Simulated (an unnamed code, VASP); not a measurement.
**AlH3 (Pnnm (measured, COD) AlH3, size series): VASP beside the unnamed code**

Aim: how closely do two programs agree when they are given the same cell, functional and k mesh? Of the first pair: The structure shown is the start of the unnamed-code relaxation below; VASP solves that cell, so the two are compared at the walk's first step.

Program: the unnamed code. Level of theory: plane waves, with VASP 6.6.1 beside it; PBEsol. Results are calculated unless marked as measured.

## Step 1: The starting structure

The cell holds 192 atoms: 48 Al and 144 H. Cell: a = 10.438 Å, b = 14.207 Å, c = 11.163 Å, α = 90.0°, β = 90.0°, γ = 90.0°. It derives from AlH3 (Pnnm (measured, COD)), repeated 2×2×2. As first built, before any earlier steps moved the atoms or strained the cell (in the runner's words): Pnnm (measured, COD) AlH3 (cell 5.381, 7.356, 5.775, 90, 90, 90), 2 x 2 x 2 conventional cells; ideal positions.

## Step 2: unnamed code: relaxation, PBEsol

The unnamed code runs on its default PAW (the set named soft_2) files.

The two programs are compared at the cell with which this relaxation starts, whose forces are those of its first step.

The input, input.yaml:

```yaml
crystal:
  lattice:
    - [10.43768, 0.0, 0.0]
    - [0.0, 14.20733, 0.0]
    - [0.0, 0.0, 11.16346]
  atoms:
    - { symbol: Al, position: [0.0, 0.0, 0.25] }
    - { symbol: Al, position: [0.25, 0.25, 0.0] }
    - { symbol: Al, position: [0.39468, 0.04307, 0.0] }
    - { symbol: Al, position: [0.10532, 0.45693, 0.0] }
    - { symbol: Al, position: [0.35532, 0.29307, 0.25] }
    - { symbol: Al, position: [0.14468, 0.20693, 0.25] }
    - { symbol: H, position: [0.0, 0.25, 0.25] }
    - { symbol: H, position: [0.25, 0.0, 0.0] }
    - { symbol: H, position: [0.39858, 0.04383, 0.14955] }
    - { symbol: H, position: [0.10142, 0.45617, 0.14955] }
    - { symbol: H, position: [0.35142, 0.29383, 0.10045] }
    - { symbol: H, position: [0.14858, 0.20617, 0.10045] }
    - { symbol: H, position: [0.10142, 0.45617, 0.35045] }
    - { symbol: H, position: [0.39858, 0.04383, 0.35045] }
    - { symbol: H, position: [0.14858, 0.20617, 0.39955] }
    - { symbol: H, position: [0.35142, 0.29383, 0.39955] }
    - { symbol: H, position: [0.05064, 0.07006, 0.0] }
    - { symbol: H, position: [0.44936, 0.42994, 0.0] }
    - { symbol: H, position: [0.19936, 0.32006, 0.25] }
    - { symbol: H, position: [0.30064, 0.17994, 0.25] }
    - { symbol: H, position: [0.33977, 0.1517, 0.0] }
    - { symbol: H, position: [0.16023, 0.3483, 0.0] }
    - { symbol: H, position: [0.41023, 0.4017, 0.25] }
    - { symbol: H, position: [0.08977, 0.0983, 0.25] }
    - { symbol: Al, position: [0.0, 0.0, 0.75] }
    - { symbol: Al, position: [0.25, 0.25, 0.5] }
    - { symbol: Al, position: [0.39468, 0.04307, 0.5] }
    - { symbol: Al, position: [0.10532, 0.45693, 0.5] }
    - { symbol: Al, position: [0.35532, 0.29307, 0.75] }
    - { symbol: Al, position: [0.14468, 0.20693, 0.75] }
[... 156 atom lines left out ...]
    - { symbol: H, position: [0.69936, 0.82006, 0.75] }
    - { symbol: H, position: [0.80064, 0.67994, 0.75] }
    - { symbol: H, position: [0.83977, 0.6517, 0.5] }
    - { symbol: H, position: [0.66023, 0.8483, 0.5] }
    - { symbol: H, position: [0.91023, 0.9017, 0.75] }
    - { symbol: H, position: [0.58977, 0.5983, 0.75] }
kpoints:
  mp_grid: { grid: [1, 1, 1] }
hamiltonian:
  xc: pbesol
scf:
  occupations: { method: fermi_dirac, width: 0.025 }
output:
  forces: true
  eigenvalues: true
  stress: true
relax:
  f_tol: 0.05
  max_steps: 70
```

Launch:

```bash
dft run input.yaml --threads 4 --pin off --max-ram 8192MiB --backend cpu --events-out ev --progress --plain --runs-dir out
```

Numbers of over 12 decimals in the logs are rounded to 6 here.

Log:

```text
Warning: output.stress: scf.convergence.dr2_threshold = 1e-7 eV (the SCF's general default) is looser than the 1.08e-8 eV advised for a printed stress (1e-10 eV for each atom of the cell: 192, of which 108 are counted). What an SCF threshold leaves in a stress goes as its square root, and in the free energy as the threshold itself, and one threshold admits the most on a small cell: [figures from the program's tests c [...]
Engine: dft, x86_64-unknown-linux-gnu
Pseudopotentials: kind: paw
Pseudopotential: Al, paw, valence charge 3, recommended cutoff 420 eV (normal), Al.paw
Pseudopotential: H, paw, valence charge 1, recommended cutoff 420 eV (normal), H.paw
Functional definition: PBEsol
  exchange = pbesol_x
  correlation = pbesol_c
Crystal: 192 atoms, lattice volume = 1655.447 Å³
Basis set: ecut = 420 eV, 32409 PW (Γ), exchange–correlation on 144×192×150 points (8 copies of the dense FFT grid, shifted against one another)
Bands: 336, of which v1, the nominal top of the filled ones, is band 144 counted from 1 (143 counted from 0)
Symmetry: 64 space group operations
Space group: Pnnm (ITA 58), of the structure as read, at distance tolerance 1.2e-4 Å
k-points: 1
Non-local potential: Al, projectors of the file, l = 0: 2, l = 1: 2, l = 2: 1
Non-local potential: H, projectors of the file, l = 0: 2, l = 1: 1
PAW form: soft (Blöchl's): semilocal exchange-correlation on the pseudo side does not see the compensation charge
PAW frozen core: Al, regenerated for the run's functional, and the local potential with it (the file was generated under x = pbe(κ = 0.804, μ = 0.219515), c = pbe(β = 0.066725))
PAW one-centre angular grid: Al, 110 points (default); XC on 64 Gauss nodes
PAW one-centre angular grid: H, 110 points (default); XC on 64 Gauss nodes
Initial density: superposition of atomic densities (neutral atoms: chi_scale 0, normalization atom), corrected by the library's trained network
Initial wavefunctions: pseudopotential atomic-orbital guess
Functional: x = pbesol(κ = 0.804, μ = 0.123457), c = pbesol(β = 0.046)
SCF iter   1: F=—  HF=-27423.866007 eV  |F-HF|=—  |Δ(HF+E_count)|=         —  Δρ=8.14e-3  dr2=8.28e-1  ethr=1.77e-3  ⟨swp⟩=6.0  Hψ=1687  notcnv=0  defer=76
preconditioner: auto → Resta (q_TF=auto, 2.038 Å⁻¹)  ε∞=2.8  [insulator: Δε(μ)=3.648 eV  Ē_g=11.550 eV  σ=0.025 eV  W_gap=1.00  n_scr=236 (ndim 8)  ℏωp=15.5 eV  f_vac=0.001  D(μ)=0.00/eV (n_scr^D=0)  ε∞_Penn≈2.8]
SCF iter   2: F=—  HF=-27423.640136 eV  |F-HF|=—  |Δ(HF+E_count)|=   2.26e-1  Δρ=3.63e-3  dr2=1.67e-1  ethr=2.87e-4  ⟨swp⟩=2.0  Hψ=397  notcnv=0  defer=144
SCF iter   3: F=—  HF=-27423.591530 eV  |F-HF|=—  |Δ(HF+E_count)|=   4.86e-2  Δρ=2.71e-4  dr2=1.08e-3  ethr=5.81e-5  ⟨swp⟩=2.0  Hψ=309  notcnv=0  defer=180
SCF iter   4: F=—  HF=-27423.592120 eV  |F-HF|=—  |Δ(HF+E_count)|=   5.90e-4  Δρ=5.62e-5  dr2=5.65e-5  ethr=3.75e-7  ⟨swp⟩=2.0  Hψ=298  notcnv=0  defer=180
iter 5 did not close the SCF: its close was put off for the readings that it lacked (scf_convergence_deferred on its scf_iter line)
SCF iter   5: F=-27423.592162 eV  HF=-27423.592157 eV  |F-HF|=5.52e-6  |Δ(HF+E_count)|=   3.71e-5  Δρ=1.25e-5  dr2=4.10e-6  ethr=1.96e-8  ⟨swp⟩=2.0  Hψ=285  notcnv=0  defer=180
SCF iter   6: F=-27423.592163 eV  HF=-27423.592163 eV  |F-HF|=1.57e-7  |Δ(HF+E_count)|=   6.47e-6  Δρ=2.67e-6  dr2=1.83e-7  ethr=1.42e-9  ⟨swp⟩=16.0  Hψ=3155  notcnv=0
SCF 1 converged in 6 iterations: F = -27423.592163 eV  dr2 = 1.83e-7
  greatest PAW one-centre occupation: 0.413 electrons in one spin orbital (limit 2), on the Al atom at site 173 (counted from 0), in its partial waves of l = 0
relax step   1: F+E_penalty+E_count = -27423.59216340 eV  Δ(F+E_penalty+E_count) = +0.000e0 eV  max|allowed force component| = 4.196e-1 eV/Å  Δτ_max = 0.0000 Å  (6 SCF iters, dr2 threshold 6.25e-5 eV, accepted)
Initial density: handed on by an earlier stage of this run
Initial wavefunctions: those handed on with the density
iter 1 solved again at ethr=2.90e-4 eV; its pass at ethr=3.10e-3 eV (dr2=8.35e-1 eV) is discarded
[...]
- { symbol: H, position: [0.145195, 0.699990, 0.597884] }
    - { symbol: H, position: [0.104805, 0.949990, 0.847884] }
    - { symbol: H, position: [0.395195, 0.550010, 0.847884] }
    - { symbol: H, position: [0.145195, 0.699990, 0.902116] }
    - { symbol: H, position: [0.354805, 0.800010, 0.902116] }
    - { symbol: H, position: [0.055150, 0.572355, 0.500000] }
    - { symbol: H, position: [0.444850, 0.927645, 0.500000] }
    - { symbol: H, position: [0.194850, 0.822355, 0.750000] }
    - { symbol: H, position: [0.305150, 0.677645, 0.750000] }
    - { symbol: H, position: [0.349997, 0.657280, 0.500000] }
    - { symbol: H, position: [0.150003, 0.842720, 0.500000] }
    - { symbol: H, position: [0.400003, 0.907280, 0.750000] }
    - { symbol: H, position: [0.099997, 0.592720, 0.750000] }
    - { symbol: Al, position: [0.5, 0, 0.250000] }
    - { symbol: Al, position: [0.75, 0.250000, 0] }
    - { symbol: Al, position: [0.895020, 0.045388, 0] }
    - { symbol: Al, position: [0.604980, 0.454612, 0] }
    - { symbol: Al, position: [0.854980, 0.295388, 0.250000] }
    - { symbol: Al, position: [0.645020, 0.204612, 0.250000] }
    - { symbol: H, position: [0.5, 0.250000, 0.250000] }
    - { symbol: H, position: [0.75, 0, 0] }
    - { symbol: H, position: [0.895195, 0.050010, 0.152116] }
    - { symbol: H, position: [0.604805, 0.449990, 0.152116] }
    - { symbol: H, position: [0.854805, 0.300010, 0.097884] }
    - { symbol: H, position: [0.645195, 0.199990, 0.097884] }
    - { symbol: H, position: [0.604805, 0.449990, 0.347884] }
    - { symbol: H, position: [0.895195, 0.050010, 0.347884] }
    - { symbol: H, position: [0.645195, 0.199990, 0.402116] }
    - { symbol: H, position: [0.854805, 0.300010, 0.402116] }
    - { symbol: H, position: [0.555150, 0.072355, -2.0553952538225898e-19] }
[...]
- { symbol: Al, position: [0.5, 0, 0.750000] }
    - { symbol: Al, position: [0.75, 0.250000, 0.500000] }
    - { symbol: Al, position: [0.895020, 0.045388, 0.500000] }
    - { symbol: Al, position: [0.604980, 0.454612, 0.500000] }
    - { symbol: Al, position: [0.854980, 0.295388, 0.750000] }
    - { symbol: Al, position: [0.645020, 0.204612, 0.750000] }
[...]
- { symbol: Al, position: [0.5, 0.500000, 0.250000] }
    - { symbol: Al, position: [0.75, 0.750000, 0] }
    - { symbol: Al, position: [0.895020, 0.545388, 0] }
    - { symbol: Al, position: [0.604980, 0.954612, 0] }
    - { symbol: Al, position: [0.854980, 0.795388, 0.250000] }
    - { symbol: Al, position: [0.645020, 0.704612, 0.250000] }
[...]
- { symbol: Al, position: [0.5, 0.500000, 0.750000] }
    - { symbol: Al, position: [0.75, 0.750000, 0.500000] }
    - { symbol: Al, position: [0.895020, 0.545388, 0.500000] }
    - { symbol: Al, position: [0.604980, 0.954612, 0.500000] }
    - { symbol: Al, position: [0.854980, 0.795388, 0.750000] }
    - { symbol: Al, position: [0.645020, 0.704612, 0.750000] }
[...]
- { symbol: H, position: [0.555150, 0.572355, 0.500000] }
    - { symbol: H, position: [0.944850, 0.927645, 0.500000] }
    - { symbol: H, position: [0.694850, 0.822355, 0.750000] }
    - { symbol: H, position: [0.805150, 0.677645, 0.750000] }
    - { symbol: H, position: [0.849997, 0.657280, 0.500000] }
    - { symbol: H, position: [0.650003, 0.842720, 0.500000] }
    - { symbol: H, position: [0.900003, 0.907280, 0.750000] }
    - { symbol: H, position: [0.599997, 0.592720, 0.750000] }
```

Wall time 21 s (4 threads of AMD EPYC 9R45 (Zen 5), shared host); peak memory 1.8 GiB.

In the SCF lines HF is the Harris–Foulkes energy and dr2 the Hartree energy of the density residual, in eV; the loop may stop once dr2 is under the threshold and the program's other checks hold. Hψ counts applications of the Hamiltonian.

## Step 3: VASP: single point, PBEsol, start cell, pair 1

The same cell, functional, mesh and smearing now go to VASP, with its own data sets.

Lines of VASP's logs that name or quote its potential files are left out.

The input, INCAR:

```
SYSTEM = AlH3
PREC = Accurate
ENCUT = 400
EDIFF = 1E-06
NELM = 120
ISMEAR = -1
SIGMA = 0.025
LREAL = Auto
ALGO = Normal
GGA = PS
NBANDS = 278
LORBIT = 11
LWAVE = .FALSE.
LCHARG = .FALSE.
ISIF = 2
LASPH = .TRUE.
GGA_COMPAT = .FALSE.
EFERMI = MIDGAP
SYMPREC = 1E-04
```

The input, POSCAR:

```
AlH3
1.0
   10.4376800000      0.0000000000      0.0000000000
    0.0000000000     14.2073300000      0.0000000000
    0.0000000000      0.0000000000     11.1634600000
Al H
48 144
Direct
    0.0000000000      0.0000000000      0.2500031352
    0.2499980839      0.2499977124      0.0000000000
    0.3946758283      0.0430693170      0.0000000000
    0.1053203394      0.4569331465      0.0000000000
    0.3553184233      0.2930670295      0.2500031352
    0.1446777445      0.2069283954      0.2500031352
    0.0000000000      0.0000000000      0.7500004479
    0.2499980839      0.2499977124      0.4999973127
    0.3946758283      0.0430693170      0.4999973127
    0.1053203394      0.4569331465      0.4999973127
    0.3553184233      0.2930670295      0.7500004479
    0.1446777445      0.2069283954      0.7500004479
    0.0000000000      0.5000024635      0.2500031352
    0.2499980839      0.7500001760      0.0000000000
    0.3946758283      0.5430717806      0.0000000000
    0.1053203394      0.9569285714      0.0000000000
    0.3553184233      0.7930694930      0.2500031352
    0.1446777445      0.7069308589      0.2500031352
    0.0000000000      0.5000024635      0.7500004479
    0.2499980839      0.7500001760      0.4999973127
    0.3946758283      0.5430717806      0.4999973127
    0.1053203394      0.9569285714      0.4999973127
    0.3553184233      0.7930694930      0.7500004479
    0.1446777445      0.7069308589      0.7500004479
    0.4999961677      0.0000000000      0.2500031352
    0.7500038323      0.2499977124      0.0000000000
    0.8946815767      0.0430693170      0.0000000000
    0.6053165071      0.4569331465      0.0000000000
    0.8553241717      0.2930670295      0.2500031352
    0.6446834929      0.2069283954      0.2500031352
[... 156 atom lines left out ...]
    0.6993603943      0.8200626015      0.7500004479
    0.8006376896      0.6799377504      0.7500004479
    0.8397747392      0.6516988062      0.4999973127
    0.6602329253      0.8483015458      0.4999973127
    0.9102310092      0.9016965186      0.7500004479
    0.5897670747      0.5982967947      0.7500004479
```

The input, KPOINTS:

```
Automatic mesh
0
Gamma
1 1 1
0 0 0
```

Potentials, in the order of the species: Al and H (PBE family, release 64).

Launch:

```bash
export OMP_NUM_THREADS=3
mpirun -np 1 vasp_gam
```

Log:

```text
[banner, memory and clock lines left out]
running    1 mpi-ranks, on    1 nodes
[...]
Offloading initialized ...    1 GPUs detected
[...]
|                                                                             |
|               ----> ADVICE to this user running VASP <----                  |
|                                                                             |
|     You enforced a specific xc type in the INCAR file but a different       |
|     [... a line on the potential file left out ...]
|     I HOPE YOU KNOW WHAT YOU ARE DOING!                                     |
|                                                                             |

 LDA part: xc-table for (Slater+PW92), standard interpolation
 POSCAR, INCAR and KPOINTS ok, starting setup
[...]
WARNING: random wavefunctions but no delay for mixing, default for NELMDL
 entering main loop
       N       E                     dE             d eps       ncg     rms          rms(c)
DAV:   1     0.911259835776E+03    0.91126E+03   -0.99657E+04   556   0.728E+02
DAV:   2    -0.498788040814E+03   -0.14100E+04   -0.12159E+04   832   0.159E+02
DAV:   3    -0.695934652164E+03   -0.19715E+03   -0.19261E+03   680   0.527E+01
DAV:   4    -0.701142922195E+03   -0.52083E+01   -0.51978E+01   688   0.919E+00
[...]
DAV:  15    -0.662586451345E+03   -0.14949E-05   -0.32786E-06   632   0.295E-03    0.188E-03
DAV:  16    -0.662586452362E+03   -0.10176E-05   -0.38432E-07   408   0.114E-03    0.818E-04
DAV:  17    -0.662586452475E+03   -0.11264E-06   -0.10214E-07   320   0.594E-04
   1 F= -.66258645E+03 E0= -.66258645E+03  d E =0.000000E+00
```

Hardware: 1 × NVIDIA H100 80GB HBM3 (shared with other runs) with 1 MPI rank × 3 threads of AMD EPYC 7R13 (Zen 3), shared host.

(Continued in part 2 of 2.)

[Lines on the potential files, build, host, timing and source positions are cut from VASP's logs without a mark.]

[Logs are printed without paths, hosts, clocks, repeated set-up lines and the standing remarks that a program may print on its own settings, such as how far it seeks lower states.]

[Hosts, paths, dates, database ids (printed as entryN), source tags and the programs' standing remarks are cut or masked in the printed files.]

[VASP runs that did not converge can be left out without a line of their own.]
